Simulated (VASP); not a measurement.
# MnTeS: structure and properties in VASP, part 6 of 7

Wanted: the relaxed cell of MnTeS and its properties. The cell is invented: it takes the structure of a Materials Project entry for TiTeS (space group 156 there), with some of its atoms replaced by other elements, volume scaled by an estimate. It may not be a known or stable phase.

VASP 6.6.1, plane waves and PAW; the level of theory is named at each step.

Still holding for the runs below: The cell holds one magnetic atom, so no antiferromagnetic order fits into it. The k-mesh is coarse for a metal.

So far, moment of the cell, from the last line of the log (μB): step 2 (full relaxation (LDA + U)) 3.57; step 3 (second relaxation) 3.56; step 5 (band structure (LDA + U)) 3.56; step 6 (total and projected DOS (LDA + U)) 3.58. The relaxed cell has a = 3.698, c = 5.347 Å (conventional setting).

### Step 7. Bands along the symmetry lines (LDA + U + SOC)

This step: LDA, DFT+U (Mn d 6.2 eV), spin-orbit coupling, spin-polarised from a ferromagnetic start; plane waves and PAW (Te, Mn_pv, S); invented cell (VASP 6.6.1).

Levels along the symmetry lines show where the bands peak and cross; KPOINTS_OPT computes them in the converged potential. Spin-orbit coupling needs spinors and the noncollinear program, where each band holds one electron.

The input, INCAR:

```
SYSTEM = MnTeS
PREC = Accurate
ENCUT = 400
EDIFF = 1E-06
NELM = 100
ISMEAR = 0
SIGMA = 0.05
LREAL = .FALSE.
ALGO = Normal
GGA = CA
LNONCOLLINEAR = .TRUE.
MAGMOM = 0 0 -0.381 0 0 4.268 0 0 -0.19
NBANDS = 36
GGA_COMPAT = .FALSE.
LASPH = .TRUE.
LSORBIT = .TRUE.
LORBMOM = .TRUE.
ISYM = -1
LDAU = .TRUE.
LDAUTYPE = 2
LDAUL = -1 2 -1
LDAUU = 0 6.2 0
LDAUJ = 0 0 0
LDAUPRINT = 1
LMAXMIX = 4
LORBIT = 11
LWAVE = .FALSE.
LCHARG = .FALSE.
```

The input, POSCAR:

```
MnTeS
1.0
    3.6976677078      0.0000000101      0.0000000000
   -1.8488333341      3.2022737419      0.0000000000
    0.0000000000      0.0000000000      5.3471996213
Te Mn S
1 1 1
Direct
    0.0000000000      0.0000000000      0.7013717604
    0.3333333300      0.6666666700      0.0400267310
    0.6666666700      0.3333333300      0.2586005086
```

The input, KPOINTS:

```
Automatic mesh
0
Gamma
5 5 3
0 0 0
```

The input, KPOINTS_OPT:

```
Line mode
16
Line-mode
Reciprocal
  0.00000000   0.00000000   0.00000000 GAMMA
  0.50000000   0.00000000   0.00000000 M

  0.50000000   0.00000000   0.00000000 M
  0.33333333   0.33333333   0.00000000 K

  0.33333333   0.33333333   0.00000000 K
  0.00000000   0.00000000   0.00000000 GAMMA

  0.00000000   0.00000000   0.00000000 GAMMA
  0.00000000   0.00000000   0.50000000 A

  0.00000000   0.00000000   0.50000000 A
  0.50000000   0.00000000   0.50000000 L

  0.50000000   0.00000000   0.50000000 L
  0.33333333   0.33333333   0.50000000 H

  0.33333333   0.33333333   0.50000000 H
  0.00000000   0.00000000   0.50000000 A

  0.50000000   0.00000000   0.50000000 L
  0.50000000   0.00000000   0.00000000 M

  0.33333333   0.33333333   0.00000000 K
  0.33333333   0.33333333   0.50000000 H
```

PAW data sets: Te, Mn_pv and S (LDA family, release 64).

Run with:

```
$ mpirun -np 1 vasp_ncl
```

Log:

```text
[... set-up lines as in an earlier step ...]
 entering main loop
       N       E                     dE             d eps       ncg     rms          rms(c)
DAV:   1     0.199324399855E+03    0.19932E+03   -0.11057E+04  6008   0.112E+03
DAV:   2     0.130761468507E+01   -0.19802E+03   -0.18895E+03  5676   0.318E+02
DAV:   3    -0.153749766584E+02   -0.16683E+02   -0.16042E+02  6432   0.952E+01
DAV:   4    -0.158880328154E+02   -0.51306E+00   -0.50869E+00  6192   0.170E+01
DAV:   5    -0.158985213884E+02   -0.10489E-01   -0.10484E-01  6764   0.277E+00    0.150E+01
DAV:   6    -0.169486894552E+02   -0.10502E+01   -0.20144E+01  6312   0.716E+01    0.231E+01
DAV:   7    -0.158116721849E+02    0.11370E+01   -0.64683E+00  6148   0.341E+01    0.859E+00
DAV:   8    -0.160154175598E+02   -0.20375E+00   -0.10148E+00  7192   0.990E+00    0.558E+00
DAV:   9    -0.159320115108E+02    0.83406E-01   -0.28843E-01  7192   0.710E+00    0.305E+00
DAV:  10    -0.160149434681E+02   -0.82932E-01   -0.81439E-02  6488   0.408E+00    0.149E+00
DAV:  11    -0.160259811604E+02   -0.11038E-01   -0.17403E-02  7080   0.144E+00    0.650E-01
DAV:  12    -0.160236751404E+02    0.23060E-02   -0.41833E-03  6588   0.674E-01    0.333E-01
DAV:  13    -0.160265527218E+02   -0.28776E-02   -0.86450E-04  7052   0.302E-01    0.121E-01
DAV:  14    -0.160238546507E+02    0.26981E-02   -0.20633E-04  6688   0.143E-01    0.471E-02
DAV:  15    -0.160265815207E+02   -0.27269E-02   -0.15469E-04  5804   0.747E-02    0.386E-02
DAV:  16    -0.160238477249E+02    0.27338E-02   -0.10419E-04  5708   0.453E-02    0.308E-02
DAV:  17    -0.160242689395E+02   -0.42121E-03   -0.12036E-05  5900   0.234E-02    0.128E-02
DAV:  18    -0.160243183192E+02   -0.49380E-04   -0.14318E-06  6024   0.892E-03    0.558E-03
DAV:  19    -0.160244061670E+02   -0.87848E-04   -0.35263E-07  3216   0.420E-03    0.273E-03
DAV:  20    -0.160249845803E+02   -0.57841E-03   -0.56597E-06  5204   0.989E-03    0.984E-03
DAV:  21    -0.160239446517E+02    0.10399E-02   -0.18226E-05  5156   0.169E-02    0.757E-03
DAV:  22    -0.160242222134E+02   -0.27756E-03   -0.17113E-06  5056   0.654E-03    0.338E-03
DAV:  23    -0.160241554077E+02    0.66806E-04   -0.64757E-08  3120   0.170E-03    0.323E-03
DAV:  24    -0.160242546824E+02   -0.99275E-04   -0.12957E-07  3100   0.164E-03    0.187E-03
DAV:  25    -0.160244515063E+02   -0.19682E-03   -0.83871E-07  4360   0.355E-03    0.202E-03
DAV:  26    -0.160245527224E+02   -0.10122E-03   -0.17130E-07  3080   0.173E-03    0.313E-03
DAV:  27    -0.160245482301E+02    0.44923E-05   -0.14370E-08  3072   0.831E-04    0.320E-03
DAV:  28    -0.160245039325E+02    0.44298E-04   -0.24213E-08  3072   0.724E-04    0.288E-03
DAV:  29    -0.160245018144E+02    0.21181E-05   -0.24959E-09  3052   0.340E-04    0.271E-03
DAV:  30    -0.160244079271E+02    0.93887E-04   -0.13782E-07  3024   0.148E-03    0.144E-03
DAV:  31    -0.160243670722E+02    0.40855E-04   -0.58173E-08  3008   0.108E-03    0.287E-04
DAV:  32    -0.160243373497E+02    0.29722E-04   -0.17763E-08  2996   0.680E-04    0.295E-04
DAV:  33    -0.160243407928E+02   -0.34431E-05   -0.29141E-09  2976   0.408E-04    0.345E-04
DAV:  34    -0.160243494944E+02   -0.87016E-05   -0.11277E-09  2948   0.184E-04    0.256E-04
DAV:  35    -0.160243553684E+02   -0.58740E-05   -0.92345E-10  2932   0.144E-04    0.125E-04
DAV:  36    -0.160243564705E+02   -0.11021E-05   -0.14192E-10  2928   0.868E-05    0.890E-05
DAV:  37    -0.160243588694E+02   -0.23989E-05   -0.20270E-10  2916   0.666E-05    0.241E-05
DAV:  38    -0.160243596271E+02   -0.75762E-06   -0.31125E-11  2916   0.462E-05
   1 F= -.16024360E+02 E0= -.16022534E+02  d E =-.365037E-02  mag=    -0.0002     0.0002     3.7973
 Start KPOINTS_OPT (optional k-point list driver)
k-point batch [1-75\144]
       N       E                     dE             ncg
DAV:   1    -0.376898770911E+03   -0.27685E+05     6008
DAV:   2    -0.151989932358E+05   -0.14822E+05     5836
DAV:   3    -0.163826778371E+05   -0.11837E+04     6392
DAV:   4    -0.164213899901E+05   -0.38712E+02     6108
DAV:   5    -0.164222803689E+05   -0.89038E+00     6836
DAV:   6    -0.164223065021E+05   -0.26133E-01     6364
DAV:   7    -0.164223078634E+05   -0.13613E-02     7240
DAV:   8    -0.164223079092E+05   -0.45816E-04     5604
DAV:   9    -0.164223079114E+05   -0.21806E-05     3988
DAV:  10    -0.164223079116E+05   -0.23318E-06     3624
k-point batch [76-144\144]
       N       E                     dE             ncg
DAV:   1     0.133437015826E+04   -0.49716E+05     5560
DAV:   2    -0.118649057800E+05   -0.13199E+05     5288
DAV:   3    -0.128635963951E+05   -0.99869E+03     5764
DAV:   4    -0.128905627912E+05   -0.26966E+02     5616
DAV:   5    -0.128911420405E+05   -0.57925E+00     6104
DAV:   6    -0.128911618342E+05   -0.19794E-01     5804
DAV:   7    -0.128911628834E+05   -0.10491E-02     6480
DAV:   8    -0.128911629254E+05   -0.41968E-04     5396
DAV:   9    -0.128911629272E+05   -0.18413E-05     3756
DAV:  10    -0.128911629274E+05   -0.20430E-06     3084
```

Elapsed: 6 min, on 1 MPI rank of Intel Xeon 6975P-C (Granite Rapids), shared host; peak memory 0.46 GiB.

Parts of OUTCAR (step 7):

```text
   k-points           NKPTS =     75   k-points in BZ     NKDIM =     75   number of bands    NBANDS=     36

   NELECT =      25.0000    total number of electrons

atom =   2  type =  2  l = 2

 onsite density matrix

spin component  1

  0.9246  0.0000  0.0000  0.0145 -0.0000     -0.0000 -0.0004  0.0000 -0.0000  0.0003
  0.0000  0.9092  0.0000  0.0000  0.0145      0.0004 -0.0000 -0.0000 -0.0017 -0.0000
  0.0000  0.0000  0.9317 -0.0000 -0.0000     -0.0000  0.0000  0.0000  0.0000 -0.0000
  0.0145  0.0000 -0.0000  0.9092  0.0000      0.0000  0.0017 -0.0000 -0.0000 -0.0004
 -0.0000  0.0145 -0.0000  0.0000  0.9246     -0.0003  0.0000  0.0000  0.0004 -0.0000

spin component  2

 -0.0000  0.0072  0.0015 -0.0000 -0.0018      0.0017 -0.0000 -0.0000 -0.0072  0.0000
 -0.0049 -0.0000 -0.0000  0.0006 -0.0000     -0.0000  0.0006 -0.0091  0.0000 -0.0049
  0.0008  0.0000 -0.0000 -0.0105 -0.0000      0.0000  0.0105 -0.0000 -0.0000 -0.0008
 -0.0000  0.0006  0.0091 -0.0000 -0.0049      0.0049 -0.0000  0.0000 -0.0006  0.0000
 -0.0018 -0.0000  0.0000  0.0072 -0.0000     -0.0000  0.0072 -0.0015  0.0000 -0.0018

spin component  3

 -0.0000 -0.0049  0.0008 -0.0000 -0.0018     -0.0017  0.0000 -0.0000 -0.0049  0.0000
  0.0072 -0.0000  0.0000  0.0006 -0.0000      0.0000 -0.0006 -0.0105  0.0000 -0.0072
  0.0015 -0.0000 -0.0000  0.0091  0.0000      0.0000  0.0091  0.0000 -0.0000  0.0015
 -0.0000  0.0006 -0.0105 -0.0000  0.0072      0.0072 -0.0000  0.0000  0.0006 -0.0000
 -0.0018 -0.0000 -0.0000 -0.0049 -0.0000     -0.0000  0.0049  0.0008 -0.0000  0.0018

spin component  4

  0.0637 -0.0000 -0.0000 -0.0507  0.0000      0.0000  0.0004  0.0000  0.0000 -0.0017
 -0.0000  0.0934  0.0000 -0.0000 -0.0507     -0.0004  0.0000  0.0000 -0.0025  0.0000
 -0.0000  0.0000  0.0305 -0.0000  0.0000     -0.0000 -0.0000  0.0000 -0.0000 -0.0000
 -0.0507 -0.0000 -0.0000  0.0934 -0.0000     -0.0000  0.0025  0.0000 -0.0000  0.0004
  0.0000 -0.0507  0.0000 -0.0000  0.0637      0.0017 -0.0000  0.0000 -0.0004 -0.0000

 occupancies and eigenvectors

  o =  0.0253  v =  0.0071 -0.0000 -0.0000 -0.0098  0.0000  0.0011  0.4346 -0.0000  0.0009  0.5577      0.0000 -0.0098  0.0000  0.0000  0.0071  0.5576 -0.0008 -0.0000  0.4346 -0.0011
  o =  0.0257  v =  0.0000 -0.0000 -0.0064  0.0000  0.0000  0.3633  0.3197 -0.0000  0.2614  0.4443      0.0000  0.0000  0.0079  0.0000  0.0000 -0.4443  0.2614 -0.0000 -0.3198  0.3632
  o =  0.0303  v = -0.0011 -0.0000  0.0000  0.0119  0.0000 -0.0000  0.0000  0.9999 -0.0000  0.0000      0.0000 -0.0119  0.0000 -0.0000  0.0011 -0.0000 -0.0000 -0.0000 -0.0000 -0.0000
  o =  0.1307  v = -0.0049  0.0000 -0.0000 -0.0071  0.0000 -0.0009 -0.5577 -0.0000  0.0012  0.4345      0.0000 -0.0071  0.0000 -0.0000 -0.0049  0.4346 -0.0012  0.0000 -0.5578  0.0009
  o =  0.1319  v = -0.0000 -0.0000 -0.0073  0.0000  0.0000 -0.2643  0.4410 -0.0000  0.3672 -0.3175      0.0000  0.0000  0.0088  0.0000 -0.0000  0.3174  0.3672 -0.0000 -0.4410 -0.2643
  o =  0.8989  v =  0.3588 -0.0000  0.0000 -0.6092  0.0000 -0.0000 -0.0000  0.0153  0.0000  0.0000      0.0000  0.6092  0.0000 -0.0000 -0.3588  0.0000 -0.0000  0.0000 -0.0000  0.0000
  o =  0.9025  v = -0.3732 -0.0000 -0.0000  0.6005  0.0000  0.0000  0.0047 -0.0000 -0.0000  0.0117      0.0000  0.6005  0.0000 -0.0000 -0.3732  0.0116 -0.0000  0.0000  0.0047  0.0000
  o =  0.9319  v = -0.0000 -0.0000 -0.2284 -0.0000 -0.0000 -0.0003 -0.0105 -0.0000 -0.0025 -0.0011      0.0000 -0.0000  0.9735  0.0000 -0.0000  0.0011 -0.0025 -0.0000  0.0105 -0.0003
  o =  0.9331  v =  0.6093  0.0000  0.0000  0.3588  0.0000 -0.0000  0.0000 -0.0073 -0.0000  0.0000      0.0000 -0.3588  0.0000 -0.0000 -0.6093  0.0000  0.0000 -0.0000  0.0000  0.0000
  o =  0.9337  v =  0.6006 -0.0000 -0.0000  0.3732 -0.0000 -0.0000 -0.0068 -0.0000 -0.0000  0.0042      0.0000  0.3732  0.0000 -0.0000  0.6005  0.0042 -0.0000  0.0000 -0.0068 -0.0000

 E-fermi :   6.4101

 k-point     1 :       0.0000    0.0000    0.0000
  band No.  band energies     occupation
    ...
     17       2.3541      1.00000
     18       4.4522      1.00000
     19       4.5429      1.00000
     20       6.3241      0.99252
     21       6.3726      0.85585
     22       6.9514      0.00000
     23       7.1479      0.00000
     24       7.6802      0.00000
     25       7.9147      0.00000
     26       8.1081      0.00000
    ...

 k-point     2 :       0.2000    0.0000    0.0000
  band No.  band energies     occupation
    ...
     19       4.2675      1.00000
     20       4.3191      1.00000
     21       5.1037      1.00000
     22       5.4531      1.00000
     23       5.9476      1.00000
     24       6.6686      0.00000
     25       6.7932      0.00000
     26       7.8996      0.00000
     27       8.0082      0.00000
     28       9.2097      0.00000
    ...

  Total        0.1146374      0.1146340      0.6422516     -0.0000013      0.0000027      0.0000007
  in kB        2.9008425      2.9007563     16.2518595     -0.0000330      0.0000685      0.0000167
  external PRESSURE =       7.3511527 kB  Pullay stress =       0.0000000 kB

 POSITION                                       TOTAL-FORCE (eV/Angst)
 -----------------------------------------------------------------------------------
      0.00000      0.00000      3.75037        -0.000003      0.000003     -0.179123
      0.00000      2.13485      0.21403        -0.000000     -0.000001      0.198995
      1.84883      1.06742      1.38279         0.000003     -0.000003     -0.019873
 -----------------------------------------------------------------------------------
    total drift:                                0.000000     -0.000000     -0.000285

  FREE ENERGIE OF THE ION-ELECTRON SYSTEM (eV)
  ---------------------------------------------------
  free  energy   TOTEN  =       -16.0243596271 eV

  energy  without entropy=      -16.0207092609  energy(sigma->0) =      -16.02253444

 orbital moment (x)

 # of ion     p       d       tot
 ----------------------------------------
  1        -0.000   0.000  -0.000
  2        -0.000  -0.000  -0.000
  3        -0.000   0.000  -0.000
 ----------------------------------------
           -0.000  -0.000  -0.000

 orbital moment (y)

 # of ion     p       d       tot
 ----------------------------------------
  1         0.000  -0.000   0.000
  2         0.000   0.000   0.000
  3         0.000   0.000   0.000
 ----------------------------------------
            0.000   0.000   0.000

 orbital moment (z)

 # of ion     p       d       tot
 ----------------------------------------
  1        -0.004  -0.000  -0.004
  2        -0.000   0.014   0.014
  3        -0.001   0.000  -0.001
 ----------------------------------------
           -0.006   0.014   0.008

 Spin-Orbit-Coupling matrix elements
 Ion:    1  E_soc:     -0.2953611
 Ion:    2  E_soc:     -0.0296386
 Ion:    3  E_soc:     -0.0017817

 magnetization (x)
# of ion       s       p       d       tot
------------------------------------------
    1       -0.000   0.000  -0.000   0.000
    2       -0.000  -0.000  -0.000  -0.000
    3       -0.000   0.000   0.000   0.000
--------------------------------------------------
tot         -0.000   0.000  -0.000  -0.000

 magnetization (y)
# of ion       s       p       d       tot
------------------------------------------
    1        0.000  -0.000   0.000  -0.000
    2        0.000   0.000   0.000   0.000
    3        0.000  -0.000   0.000  -0.000
--------------------------------------------------
tot          0.000  -0.000   0.000   0.000

 magnetization (z)
# of ion       s       p       d       tot
------------------------------------------
    1        0.001  -0.290   0.001  -0.288
    2        0.036   0.029   4.245   4.311
    3        0.000  -0.176   0.000  -0.176
--------------------------------------------------
tot          0.037  -0.437   4.246   3.847

[... 4 parts as in an earlier step ...]

[... 8 further parts left out ...]
```

This step gave:

- SCF cycles: 38
- bands: 36
- irreducible k-points: 75
- free energy (TOTEN): -16.02 eV
- energy at zero smearing: -16.02 eV
- Fermi energy: 6.410 eV
- pressure: 0.7351 GPa
- moment of the cell, from the last line of the log: -1.84e-4, 2.26e-4, 3.797 μB

Spin moment in the PAW sphere by atom:

| atom | x (μB) | y (μB) | z (μB) | size |
| --- | --- | --- | --- | --- |
| Te1 | 0.00 | 0.00 | -0.29 | 0.29 |
| Mn2 | 0.00 | 0.00 | 4.31 | 4.31 |
| S3 | 0.00 | 0.00 | -0.18 | 0.18 |

Orbital moment by atom:

| atom | x (μB) | y (μB) | z (μB) | size |
| --- | --- | --- | --- | --- |
| Te1 | 0.0000 | 0.0000 | -0.0040 | 0.0040 |
| Mn2 | 0.0000 | 0.0000 | 0.0140 | 0.0140 |
| S3 | 0.0000 | 0.0000 | -0.0010 | 0.0010 |

On-site spin-orbit energy by atom:

| atom | on-site spin-orbit energy (eV) |
| --- | --- |
| Te1 | -0.295 |
| Mn2 | -0.030 |
| S3 | -0.002 |

Electronic bands along the path, in eV, zero at the Fermi level; # counts the bands kept:

| point | #12 | #13 | #14 | #15 | #16 | #17 | #18 | #19 |
| --- | --- | --- | --- | --- | --- | --- | --- | --- |
| Γ | 0.54 | 0.74 | 1.27 | 1.50 | 1.70 | 1.73 | 3.12 | 3.15 |
| 0.47 of the way | -1.18 | -0.82 | 0.08 | 0.15 | 1.33 | 1.56 | 2.68 | 3.62 |
| M | -2.41 | -2.13 | -1.72 | -0.72 | -0.36 | 1.45 | 1.98 | 3.71 |
| 0.47 of the way | -2.67 | -2.01 | -1.66 | -1.30 | -0.66 | 0.29 | 2.88 | 3.46 |
| K | -2.11 | -1.88 | -1.87 | -1.74 | -1.57 | -0.95 | 3.05 | 3.31 |
| 0.53 of the way | -1.65 | -0.54 | -0.20 | 0.05 | 0.59 | 1.30 | 3.00 | 3.50 |
| Γ | 0.54 | 0.74 | 1.27 | 1.50 | 1.70 | 1.73 | 3.12 | 3.15 |
| 0.47 of the way | 0.05 | 0.17 | 0.74 | 1.05 | 1.29 | 1.88 | 3.12 | 3.15 |
| A | -0.38 | -0.23 | 0.22 | 0.80 | 1.49 | 2.10 | 3.08 | 3.09 |
| 0.47 of the way | -0.89 | -0.77 | -0.65 | -0.15 | 0.17 | 0.84 | 2.80 | 3.55 |
| L | -1.26 | -0.75 | -0.63 | -0.41 | 0.10 | 0.67 | 2.57 | 3.73 |
| 0.47 of the way | -2.38 | -1.89 | -0.57 | -0.26 | 0.55 | 1.37 | 2.89 | 3.82 |
| H | -3.62 | -3.45 | -0.40 | -0.28 | 0.75 | 1.92 | 3.50 | 3.54 |
| 0.47 of the way | -1.71 | -1.06 | -0.64 | -0.40 | 0.16 | 0.72 | 3.09 | 3.33 |
| A | -0.38 | -0.23 | 0.22 | 0.80 | 1.49 | 2.10 | 3.08 | 3.09 |
| jump to L | -1.26 | -0.75 | -0.63 | -0.41 | 0.10 | 0.67 | 2.57 | 3.73 |
| 0.47 of the way | -1.75 | -1.57 | -0.78 | -0.59 | 0.51 | 0.76 | 2.27 | 3.73 |
| M | -2.41 | -2.13 | -1.72 | -0.72 | -0.36 | 1.45 | 1.98 | 3.71 |
| jump to K | -2.11 | -1.88 | -1.87 | -1.74 | -1.57 | -0.95 | 3.05 | 3.31 |
| 0.47 of the way | -2.61 | -2.42 | -1.32 | -1.08 | -0.35 | 0.53 | 3.31 | 3.45 |
| H | -3.62 | -3.45 | -0.40 | -0.28 | 0.75 | 1.92 | 3.50 | 3.54 |

Of the projections kept (Te, Mn, S), the largest for each band there; the rest of the weight can lie on other orbitals:

| point | #12 | #13 | #14 | #15 | #16 | #17 | #18 | #19 |
| --- | --- | --- | --- | --- | --- | --- | --- | --- |
| Γ | Te 0.76 | Te 0.75 | Te 0.78 | Te 0.59 | Te 0.91 | S 0.51 | Mn 0.98 | Mn 0.98 |
| M | S 0.73 | S 0.50 | Te 0.53 | Te 0.50 | Te 0.55 | Te 0.53 | Mn 0.85 | Mn 0.96 |
| K | S 0.46 | S 0.52 | S 0.41 | Te 0.44 | Te 0.59 | Te 0.57 | Mn 0.93 | Mn 0.93 |
| Γ | Te 0.76 | Te 0.75 | Te 0.78 | Te 0.59 | Te 0.91 | S 0.51 | Mn 0.98 | Mn 0.98 |
| A | S 0.66 | S 0.71 | Te 0.82 | Te 0.78 | Te 0.69 | Te 0.78 | Mn 0.98 | Mn 0.97 |
| L | S 0.66 | Te 0.73 | S 0.47 | Te 0.44 | Te 0.74 | Te 0.49 | Mn 0.93 | Mn 0.95 |

Force by atom:

| atom | x (eV/Å) | y (eV/Å) | z (eV/Å) | size |
| --- | --- | --- | --- | --- |
| Te1 | 0.000 | 0.000 | -0.179 | 0.179 |
| Mn2 | 0.000 | 0.000 | 0.199 | 0.199 |
| S3 | 0.000 | 0.000 | -0.020 | 0.020 |

At these settings, which differ from those of the relaxation, the cell is under a pressure of 0.7 GPa.

[end of part 6 of 7]

[Lines on the potential files, build, host, timing and source positions are cut from VASP's logs without a mark.]

[Logs are printed without paths, hosts, clocks, repeated set-up lines and the standing remarks that a program may print on its own settings, such as how far it seeks lower states.]

[Hosts, paths, dates, database ids (printed as entryN), source tags and the programs' standing remarks are cut or masked in the printed files.]

[A measured line is paired with the nearest computed mode of its activity, which favours agreement.]

[In band tables of VASP the shares of atoms and orbitals are scaled to a sum of 1 inside the atoms' spheres.]
